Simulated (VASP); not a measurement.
# SrAsPt (P6_3/mmc) in VASP: notebook, part 2 of 2

VASP 6.6.1.

## Step 3: Relaxation of cell and atoms, PBEsol

This run uses another cell than the first one, of 24.19 Å³/atom.

File INCAR:

```
PREC = Accurate
ENCUT = 600
EDIFF = 1E-7
ISMEAR = 0
SIGMA = 0.1
LREAL = False
LASPH = True
NELM = 60
ALGO = Fast
ISIF = 3
LWAVE = False
LCHARG = False
GGA = PS
IBRION = 2
NSW = 70
EDIFFG = -0.005
```

File KPOINTS:

```
regular mesh
0
Gamma
  9 9 4
```

File POSCAR:

```
SrAsPt
1.0
    4.2980018619      0.0000000000      0.0000000000
   -2.1490009309      3.7221787979      0.0000000000
    0.0000000000      0.0000000000      9.0715428333
Sr As Pt
2 2 2
Direct
    0.0000000000      0.0000000000      0.5000000000
    0.0000000000      0.0000000000      0.0000000000
    0.3333333333      0.6666666667      0.7500000000
    0.6666666667      0.3333333333      0.2500000000
    0.3333333333      0.6666666667      0.2500000000
    0.6666666667      0.3333333333      0.7500000000
```

Potentials or basis: VASP PAW PBE potentials, release 64 (Sr_sv, As, Pt).

Run with:

```console
$ cat potpaw_PBE.64/Sr_sv/POTCAR potpaw_PBE.64/As/POTCAR potpaw_PBE.64/Pt/POTCAR > POTCAR
$ mpirun -np 1 vasp_std > vasp.out
```

OUTCAR:

```text
PREC = Accurate
   ENCUT = 600
   EDIFF = 1E-7
   ISMEAR = 0
   LREAL = False
   LASPH = True
   NELM = 60
   ISIF = 3
   GGA = PS
   IBRION = 2
   NSW = 70
   EDIFFG = -0.005

 ion  position               nearest neighbor table
   1  0.000  0.000  0.500-   3 3.36   4 3.36   5 3.36   6 3.36   3 3.36   5 3.36   4 3.36   6 3.36
                             4 3.36   6 3.36   3 3.36   5 3.36   2 4.54   2 4.54
   2  0.000  0.000  0.000-   3 3.36   4 3.36   5 3.36   6 3.36   3 3.36   5 3.36   4 3.36   6 3.36
                             4 3.36   6 3.36   3 3.36   5 3.36   1 4.54   1 4.54
   3  0.333  0.667  0.750-   6 2.48   6 2.48   6 2.48   1 3.36   2 3.36   2 3.36   1 3.36   2 3.36
                             1 3.36
   4  0.667  0.333  0.250-   5 2.48   5 2.48   5 2.48   1 3.36   2 3.36   1 3.36   2 3.36   1 3.36
                             2 3.36
   5  0.333  0.667  0.250-   4 2.48   4 2.48   4 2.48   1 3.36   2 3.36   2 3.36   1 3.36   2 3.36
                             1 3.36
   6  0.667  0.333  0.750-   3 2.48   3 2.48   3 2.48   1 3.36   2 3.36   1 3.36   2 3.36   1 3.36
                             2 3.36

  LATTYP: Found a hexagonal cell.
 ALAT       =     4.2980018619
 C/A-ratio  =     2.1106419040

  Lattice vectors:

 A1 = (   4.2980018619,   0.0000000000,   0.0000000000)
 A2 = (  -2.1490009309,   3.7221787979,   0.0000000000)
 A3 = (   0.0000000000,   0.0000000000,   9.0715428333)

Analysis of symmetry for initial positions (statically):
=====================================================================
 Subroutine PRICEL returns:
 Original cell was already a primitive cell.

 Routine SETGRP: Setting up the symmetry group for a
 hexagonal supercell.

 Subroutine GETGRP returns: Found 24 space group operations
 (whereof 12 operations were pure point group operations)
 out of a pool of 24 trial point group operations.

The static configuration has the point symmetry D_3d.
 The point group associated with its full space group is D_6h.

Analysis of symmetry for dynamics (positions and initial velocities):
=====================================================================
 Subroutine PRICEL returns:
 Original cell was already a primitive cell.

 Routine SETGRP: Setting up the symmetry group for a
 hexagonal supercell.

 Subroutine GETGRP returns: Found 24 space group operations
 (whereof 12 operations were pure point group operations)
 out of a pool of 24 trial point group operations.

The dynamic configuration has the point symmetry D_3d.
 The point group associated with its full space group is D_6h.

 Subroutine INISYM returns: Found 24 space group operations
 (whereof 12 operations are pure point group operations),
 and found     1 'primitive' translations

----------------------------------------------------------------------------------------

                                     Primitive cell

  volume of cell :     145.1259

  direct lattice vectors                    reciprocal lattice vectors
     4.298001862  0.000000000  0.000000000     0.232666256  0.134329925  0.000000000
    -2.149000931  3.722178798  0.000000000     0.000000000  0.268659851  0.000000000
     0.000000000  0.000000000  9.071542833     0.000000000  0.000000000  0.110234832

  length of vectors
     4.298001862  4.298001862  9.071542833     0.268659851  0.268659851  0.110234832

  position of ions in fractional coordinates (direct lattice)
     0.000000000  0.000000000  0.500000000
     0.000000000  0.000000000  0.000000000
[... 71 lines left out ...]
   dimension x,y,z NGXF=    72 NGYF=   72 NGZF=  144
   ions per type =               2   2   2
   NGX,Y,Z   is equivalent  to a cutoff of  13.92, 13.92, 13.19 a.u.
   NGXF,Y,Z  is equivalent  to a cutoff of  27.85, 27.85, 26.39 a.u.
 SYSTEM =  unknown system
   PREC   = accura    normal or accurate (medium, high low for compatibility)
   ISTART =      0    job   : 0-new  1-cont  2-samecut
   ICHARG =      2    charge: 1-file 2-atom 10-const
   ISPIN  =      1    spin polarized calculation?
   LNONCOLLINEAR =      F non collinear calculations
   LSORBIT =      F    spin-orbit coupling
   LASPH  =      T    aspherical Exc in radial PAW
   ENCUT  =  600.0 eV  44.10 Ry    6.64 a.u.   8.58  8.58 18.12*2*pi/ulx,y,z
   NELM   =     60;   NELMIN=  2; NELMDL= -5     # of ELM steps
   EDIFF  = 0.1E-06   stopping-criterion for ELM
   LREAL  =      F    real-space projection
   EDIFFG = -.5E-02   stopping-criterion for IOM
   NSW    =     70    number of steps for IOM
   IBRION =      2    ionic relax: 0-MD 1-quasi-New 2-CG
   NFREE  =      1    steps in history (QN), initial steepest desc. (CG)
   ISIF   =      3    stress and relaxation
   ISYM   =      2    0-nonsym 1-usesym 2-fastsym
   POTIM  = 0.5000    time-step for ionic-motion
   TEBEG  =    0.0;   TEEND  =   0.0 temperature during run
   PSTRESS=    0.0 pullay stress
   NELECT =      50.0000    total number of electrons
   NUPDOWN=      -1.0000    fix difference up-down
   EMIN   =  10.00;   EMAX   =-10.00  energy-range for DOS
   EFERMI =   0.00;   METHOD = LEGACY
   ISMEAR =     0;   SIGMA  =   0.10  broadening in eV -4-tet -1-fermi 0-gaus
   EFERMI_NEDOS =   21; number of points for ismear=-14 and -15
   IALGO  =     68    algorithm
   IMIX   =      4    mixing-type and parameters
     AMIX     =   0.40;   BMIX     =  1.00
     AMIX_MAG =   1.60;   BMIX_MAG =  1.00
  volume/ion in A,a.u.               =      24.19       163.23
  Fermi-wavevector in a.u.,A,eV,Ry     =   1.147669  2.168779 17.920822  1.317143
  Thomas-Fermi vector in A             =   2.284347
   LORBIT       =      0    0 simple, 1 ext, 2 COOP (PROOUT), +10 PAW based schemes
   GGA     = PS    functional components
   LHFCALC =     F    Hartree Fock is set to
   AEXX    =    0.0000 exact exchange contribution
   IVDW    =     0    specifies the selected vdW correction
   LEPSILON=     F    determine dielectric tensor
   LRPA    =     F    only Hartree local field effects (RPA)
 conjugate gradient relaxation of ions
 non-spin polarized calculation
 RMM-DIIS sequential band-by-band and
 Gauss-broadening in eV      SIGMA  =   0.10
  energy-cutoff  :      600.00
  volume of cell :      145.13
 maximum number of plane-waves:      4880
 NGX is ok and might be reduce to    36
   NGX = 17   NGY = 17   NGZ = 37

--------------------------------------- Ionic step        1  -------------------------------------------

 number of electron      50.0000005 magnetization

 Free energy of the ion-electron system (eV)
  ---------------------------------------------------
  ext. energy  EPLUGINS =         0.00000000
  ---------------------------------------------------
  free energy    TOTEN  =       -33.75539383 eV

  energy without entropy =      -33.72795735  energy(sigma->0) =      -33.74167559

------------------------ aborting loop because EDIFF is reached ----------------------------------------

  FORCE on cell =-STRESS in cart. coord.  units (eV):
  Direction    XX          YY          ZZ          XY          YZ          ZX
  --------------------------------------------------------------------------------------
  -------------------------------------------------------------------------------------
  Total       -3.4953870     -3.4953870     -2.1052612     -0.0000000      0.0000000      0.0000000
  in kB      -38.5887641    -38.5887641    -23.2418978     -0.0000000      0.0000000      0.0000000
  external PRESSURE =     -33.4731420 kB  Pullay stress =       0.0000000 kB
[... 307 lines left out ...]
--------------------------------------- Ionic step        9  -------------------------------------------

 number of electron      50.0000000 magnetization

 Free energy of the ion-electron system (eV)
  ---------------------------------------------------
  ext. energy  EPLUGINS =         0.00000000
  ---------------------------------------------------
  free energy    TOTEN  =       -33.81942050 eV

  energy without entropy =      -33.79315995  energy(sigma->0) =      -33.80629023

 E-fermi :   4.9477     XC(G=0): -10.3928

 val. band max:        4.9309109968   @ k =   0.2222   0.1111   0.5000
 cond. band min:       4.9658969837   @ k =   0.2222   0.1111   0.2500
 fundamental gap:      0.0349859869
 Fermi energy:         4.9476712877

 k-point     1 :       0.0000    0.0000    0.0000
  band No.  band energies     occupation
      1     -29.7284      2.00000
      2     -29.7240      2.00000
      3     -11.9956      2.00000
      4     -11.7875      2.00000
      5     -11.7493      2.00000
      6     -11.7493      2.00000
[... 781 lines left out ...]
     29       9.0305      0.00000
     30       9.0305      0.00000

 [... further k-points ...]

------------------------ aborting loop because EDIFF is reached ----------------------------------------

  FORCE on cell =-STRESS in cart. coord.  units (eV):
  Direction    XX          YY          ZZ          XY          YZ          ZX
  --------------------------------------------------------------------------------------
  -------------------------------------------------------------------------------------
  Total        0.0025263      0.0025263     -0.0006301      0.0000000     -0.0000000      0.0000000
  in kB        0.0291021      0.0291021     -0.0072586      0.0000000     -0.0000000      0.0000000
  external PRESSURE =       0.0169819 kB  Pullay stress =       0.0000000 kB
[... 21 lines left out ...]
  FREE ENERGIE OF THE ION-ELECTRON SYSTEM (eV)
  ---------------------------------------------------
  free  energy   TOTEN  =       -33.8194204999 eV

  energy  without entropy=      -33.7931599509  energy(sigma->0) =      -33.80629023

 reached required accuracy - stopping structural energy minimisation
```

OSZICAR:

```text
N       E                     dE             d eps       ncg     rms          rms(c)
DAV:   1     0.311847883595E+03    0.31185E+03   -0.25953E+04  2160   0.171E+03
DAV:   2    -0.115706435820E+02   -0.32342E+03   -0.31042E+03  2482   0.318E+02
DAV:   3    -0.338923444430E+02   -0.22322E+02   -0.21857E+02  3312   0.690E+01
[... 121 lines left out ...]
RMM:   5    -0.338194180245E+02   -0.82035E-06   -0.69941E-06  2813   0.943E-03    0.138E-02
RMM:   6    -0.338194196403E+02   -0.16158E-05   -0.24516E-06  2505   0.549E-03    0.764E-03
RMM:   7    -0.338194203046E+02   -0.66423E-06   -0.16537E-06  2460   0.427E-03    0.605E-03
RMM:   8    -0.338194204188E+02   -0.11420E-06   -0.38903E-07  1756   0.258E-03    0.249E-03
RMM:   9    -0.338194204999E+02   -0.81091E-07   -0.31486E-08  1264   0.159E-03
   9 F= -.33819420E+02 E0= -.33806290E+02  d E =-.153066E-04
```

Wall time 14 min (1 thread of Intel Xeon 6975P-C (Granite Rapids), shared host); peak memory 0.45 GiB.

Results:

```yaml
Free_energy: -33.8194 eV
Relaxed_volume: 23.18 Å³/atom
Relaxed_cell: a = 4.243 Å, b = 4.243 Å, c = 8.922 Å, α = 90.00°, β = 90.00°, γ = 120.00°
Space_group_after_relaxing_to_0.1_Å: P6_3/mmc (No. 194)
Energy_gained_by_relaxing: 10.7 meV/atom
Ionic_steps: 9
Pressure_after_relaxing: 0.0 GPa
Band_gap_on_the_k_mesh: zero (bands 25 and 26 overlap by 2.25 eV)
```

Step by step:
```csv
step,energy change (eV),largest force (eV/Å),pressure (GPa),volume (Å³)
1,0.0000,0.0000,-3.35,145.13
2,-0.0028,0.0000,3.63,134.76
3,-0.0618,0.0000,-0.10,139.72
4,-0.0618,0.0000,-0.03,139.62
5,-0.0635,0.0000,0.02,139.31
6,-0.0640,0.0000,0.06,138.99
7,-0.0640,0.0000,0.06,139.00
8,-0.0640,0.0000,-0.07,139.19
9,-0.0640,0.0000,0.00,139.08
```

Final structure:
```cif
data_structure
_symmetry_space_group_name_H-M 'P 1'
_symmetry_Int_Tables_number 1
_cell_length_a 4.2426
_cell_length_b 4.2426
_cell_length_c 8.9224
_cell_angle_alpha 90.000
_cell_angle_beta 90.000
_cell_angle_gamma 120.000
_cell_volume 139.08
loop_
_atom_site_label
_atom_site_type_symbol
_atom_site_fract_x
_atom_site_fract_y
_atom_site_fract_z
_atom_site_occupancy
Sr1 Sr 0.00000 0.00000 0.50000 1
Sr2 Sr 0.00000 0.00000 0.00000 1
As1 As 0.33333 0.66667 0.75000 1
As2 As 0.66667 0.33333 0.25000 1
Pt1 Pt 0.33333 0.66667 0.25000 1
Pt2 Pt 0.66667 0.33333 0.75000 1
```

Caveat: the PAW data sets were made with another functional, which shifts forces and pressure a little; spin-orbit coupling is left out, which moves the levels of the heavy elements.

The gap in the log of VASP goes by the Fermi energy; the results here count the filled bands.